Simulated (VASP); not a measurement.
# KLuS2 (R-3m) in VASP: relaxation of the atoms with PBEsol

Aim: the relaxation of the atoms of KLuS2 with PBEsol.

Everything below comes from runs of VASP 6.6.1. Logs are shortened: lines on timing, memory, paths and dates and some standing lists are left out, and cuts for length are marked.

### Step 1. The cell of the first run

It takes space group R-3m (No. 166, trigonal). Conventional cell: a = 3.949 Å, b = 3.949 Å, c = 21.871 Å, α = 90.00°, β = 90.00°, γ = 120.00°. K (site symmetry -3m) is surrounded by 6 S at 3.15 Å. Lu (site symmetry -3m) has 6 S at 2.71 Å as nearest neighbours. S (site symmetry 3m) has 3 Lu at 2.71 Å as nearest neighbours.

### Step 2. Relaxation of the atoms, PBEsol (the given cell, ions relaxed)

Input file INCAR:

```
SYSTEM = KLuS2
PREC = Accurate
ENCUT = 520
EDIFF = 1E-6
ISMEAR = 0
SIGMA = 0.02
LREAL = .FALSE.
LASPH = .TRUE.
NELM = 80
ALGO = Normal
ISIF = 2
LWAVE = .FALSE.
LCHARG = .FALSE.
GGA = PS
IBRION = 2
NSW = 80
EDIFFG = -0.001
KPAR = 4
```

Input file KPOINTS:

```
regular mesh
0
G
  9 9 9
  0 0 0
```

Input file POSCAR:

```
KLuS2
1.0
    1.9745000000      1.1399780000      7.2903330000
   -1.9745000000      1.1399780000      7.2903330000
    0.0000000000     -2.2799560000      7.2903330000
K Lu S
1 1 2
Direct
    1.0000000000      0.0000000000      0.0000000000
    0.5000000000      0.5000000000      0.5000000000
    0.2336900000      0.2336900000      0.2336900000
    0.7663100000      0.7663100000      0.7663100000
```

Potentials or basis: VASP PAW PBE potentials, release 64 (K_sv, Lu, S).

Started as:

```sh
$ cat potpaw_PBE.64/K_sv/POTCAR potpaw_PBE.64/Lu/POTCAR potpaw_PBE.64/S/POTCAR > POTCAR
$ mpirun -np 4 vasp_std > vasp.out
```

OUTCAR:

```text
SYSTEM = KLuS2
   PREC = Accurate
   ENCUT = 520
   EDIFF = 1E-6
   ISMEAR = 0
   LREAL = .FALSE.
   LASPH = .TRUE.
   NELM = 80
   ISIF = 2
   GGA = PS
   IBRION = 2
   NSW = 80
   EDIFFG = -0.001

 ion  position               nearest neighbor table
   1  0.000  0.000  0.000-   4 3.15   3 3.15   4 3.15   4 3.15   3 3.15   3 3.15
   2  0.500  0.500  0.500-   3 2.71   4 2.71   3 2.71   3 2.71   4 2.71   4 2.71
   3  0.234  0.234  0.234-   2 2.71   2 2.71   2 2.71   1 3.15   1 3.15   1 3.15
   4  0.766  0.766  0.766-   2 2.71   2 2.71   2 2.71   1 3.15   1 3.15   1 3.15

  LATTYP: Found a trigonal (rhomboedric) cell.
 ALAT       =     7.6385309675
 COS(alpha) =     0.8663636564

  Lattice vectors:

 A1 = (   1.9745000000,   1.1399780000,   7.2903330000)
 A2 = (  -1.9745000000,   1.1399780000,   7.2903330000)
 A3 = (   0.0000000000,  -2.2799560000,   7.2903330000)

Analysis of symmetry for initial positions (statically):
=====================================================================
 Subroutine PRICEL returns:
 Original cell was already a primitive cell.

 Routine SETGRP: Setting up the symmetry group for a
 trigonal (rhombohedral) supercell.

 Subroutine GETGRP returns: Found 12 space group operations
 (whereof 12 operations were pure point group operations)
 out of a pool of 12 trial point group operations.

The static configuration has the point symmetry D_3d.

Analysis of symmetry for dynamics (positions and initial velocities):
=====================================================================
 Subroutine PRICEL returns:
 Original cell was already a primitive cell.

 Routine SETGRP: Setting up the symmetry group for a
 trigonal (rhombohedral) supercell.

 Subroutine GETGRP returns: Found 12 space group operations
 (whereof 12 operations were pure point group operations)
 out of a pool of 12 trial point group operations.

The dynamic configuration has the point symmetry D_3d.

 Subroutine INISYM returns: Found 12 space group operations
 (whereof 12 operations are pure point group operations),
 and found     1 'primitive' translations

----------------------------------------------------------------------------------------

                                     Primitive cell

  volume of cell :      98.4583

  direct lattice vectors                    reciprocal lattice vectors
     1.974500000  1.139978000  7.290333000     0.253228665  0.146201652  0.045722649
[... 100 lines left out ...]
   PSTRESS=    0.0 pullay stress
   NELECT =      46.0000    total number of electrons
   NUPDOWN=      -1.0000    fix difference up-down
   EMIN   =  10.00;   EMAX   =-10.00  energy-range for DOS
   EFERMI =   0.00;   METHOD = LEGACY
   ISMEAR =     0;   SIGMA  =   0.02  broadening in eV -4-tet -1-fermi 0-gaus
   EFERMI_NEDOS =   21; number of points for ismear=-14 and -15
   IALGO  =     38    algorithm
   IMIX   =      4    mixing-type and parameters
     AMIX     =   0.40;   BMIX     =  1.00
     AMIX_MAG =   1.60;   BMIX_MAG =  1.00
  volume/ion in A,a.u.               =      24.61       166.11
  Fermi-wavevector in a.u.,A,eV,Ry     =   1.270311  2.400540 21.955583  1.613690
  Thomas-Fermi vector in A             =   2.403305
   LORBIT       =      0    0 simple, 1 ext, 2 COOP (PROOUT), +10 PAW based schemes
   GGA     = PS    functional components
   LHFCALC =     F    Hartree Fock is set to
   AEXX    =    0.0000 exact exchange contribution
   IVDW    =     0    specifies the selected vdW correction
   LEPSILON=     F    determine dielectric tensor
   LRPA    =     F    only Hartree local field effects (RPA)
 conjugate gradient relaxation of ions
 non-spin polarized calculation
 Gauss-broadening in eV      SIGMA  =   0.02
  energy-cutoff  :      520.00
  volume of cell :       98.46
 maximum number of plane-waves:      2670
 NGX is ok and might be reduce to    60
   NGX = 29   NGY = 29   NGZ = 29

--------------------------------------- Ionic step        1  -------------------------------------------

 number of electron      46.0000005 magnetization

 Free energy of the ion-electron system (eV)
  ---------------------------------------------------
  ext. energy  EPLUGINS =         0.00000000
  ---------------------------------------------------
  free energy    TOTEN  =       -22.34178141 eV

  energy without entropy =      -22.34178141  energy(sigma->0) =      -22.34178141

------------------------ aborting loop because EDIFF is reached ----------------------------------------

  FORCE on cell =-STRESS in cart. coord.  units (eV):
  Direction    XX          YY          ZZ          XY          YZ          ZX
  --------------------------------------------------------------------------------------
  -------------------------------------------------------------------------------------
  Total       -0.9895085     -0.9895083     -0.8733963      0.0000000      0.0000000      0.0000000
  in kB      -16.1019286    -16.1019255    -14.2124747      0.0000000      0.0000000      0.0000000
  external PRESSURE =     -15.4721096 kB  Pullay stress =       0.0000000 kB
[... 63 lines left out ...]
--------------------------------------- Ionic step        3  -------------------------------------------

 number of electron      46.0000005 magnetization

 Free energy of the ion-electron system (eV)
  ---------------------------------------------------
  ext. energy  EPLUGINS =         0.00000000
  ---------------------------------------------------
  free energy    TOTEN  =       -22.34552082 eV

  energy without entropy =      -22.34552082  energy(sigma->0) =      -22.34552082

 E-fermi :   1.8182     XC(G=0):  -9.5020

 val. band max:        1.6938404570   @ k =   0.0000   0.0000   0.0000
 cond. band min:       3.9103401419   @ k =  -0.4444  -0.4444   0.1111
 fundamental gap:      2.2164996848
 Fermi energy:         1.8181837712

 k-point     1 :       0.0000    0.0000    0.0000
  band No.  band energies     occupation
      1     -53.2786      2.00000
      2     -27.2701      2.00000
      3     -24.0174      2.00000
      4     -23.9032      2.00000
      5     -23.9032      2.00000
      6     -11.0515      2.00000
[... 709 lines left out ...]
     26       6.9405      0.00000
     27       7.2531      0.00000

 [... further k-points ...]

------------------------ aborting loop because EDIFF is reached ----------------------------------------

  FORCE on cell =-STRESS in cart. coord.  units (eV):
  Direction    XX          YY          ZZ          XY          YZ          ZX
  --------------------------------------------------------------------------------------
  -------------------------------------------------------------------------------------
  Total       -0.7717667     -0.7717665     -0.5833917      0.0000000     -0.0000000      0.0000000
  in kB      -12.5586914    -12.5586891     -9.4933301      0.0000000     -0.0000000      0.0000000
  external PRESSURE =     -11.5369035 kB  Pullay stress =       0.0000000 kB
[... 19 lines left out ...]
  FREE ENERGIE OF THE ION-ELECTRON SYSTEM (eV)
  ---------------------------------------------------
  free  energy   TOTEN  =       -22.3455208174 eV

  energy  without entropy=      -22.3455208174  energy(sigma->0) =      -22.34552082

 reached required accuracy - stopping structural energy minimisation
```

It took 9.6 min on 4 MPI ranks of AMD EPYC 7R43 (Zen 3), shared host; peak memory 0.68 GiB.

Results:

* Free energy: -22.3455 eV
* Energy gained by relaxing: 0.9 meV/atom
* Ionic steps: 3
* Pressure after relaxing: -1.2 GPa
* Band gap on the k mesh: 2.22 eV, indirect (least direct gap 3.07 eV)

Stress tensor (GPa, compression positive):
```
-1.26  0.00  0.00
 0.00 -1.26  0.00
 0.00  0.00 -0.95
```

Step by step:
| step | energy change (eV) | largest force (eV/Å) | pressure (GPa) |
| --- | --- | --- | --- |
| 1 | 0.0000 | 0.1817 | -1.55 |
| 2 | -0.0025 | 0.1039 | -1.37 |
| 3 | -0.0037 | 0.0008 | -1.15 |

Final structure:
```
CELL_PARAMETERS angstrom
1.97450 1.13998 7.29033
-1.97450 1.13998 7.29033
0.00000 -2.27996 7.29033
ATOMIC_POSITIONS crystal
K 0.00000 0.00000 0.00000
Lu 0.50000 0.50000 0.50000
S 0.23275 0.23275 0.23275
S 0.76725 0.76725 0.76725
```

Levels at points of the mesh, in eV from the valence-band top:
| k point | band 19 | band 20 | band 21 | band 22 | band 23 | band 24 | band 25 | band 26 | band 27 |
| --- | --- | --- | --- | --- | --- | --- | --- | --- | --- |
| (0.00, 0.00, 0.00) | -1.78 | -1.78 | -0.33 | 0.00 | 0.00 | 3.44 | 3.63 | 3.63 | 3.67 |

Caveat: the PAW data sets were made with another functional, which shifts forces and pressure a little; spin-orbit coupling is left out, which moves the levels of the heavy elements; an odd mesh through Γ misses points on the zone boundary, where band edges often lie.
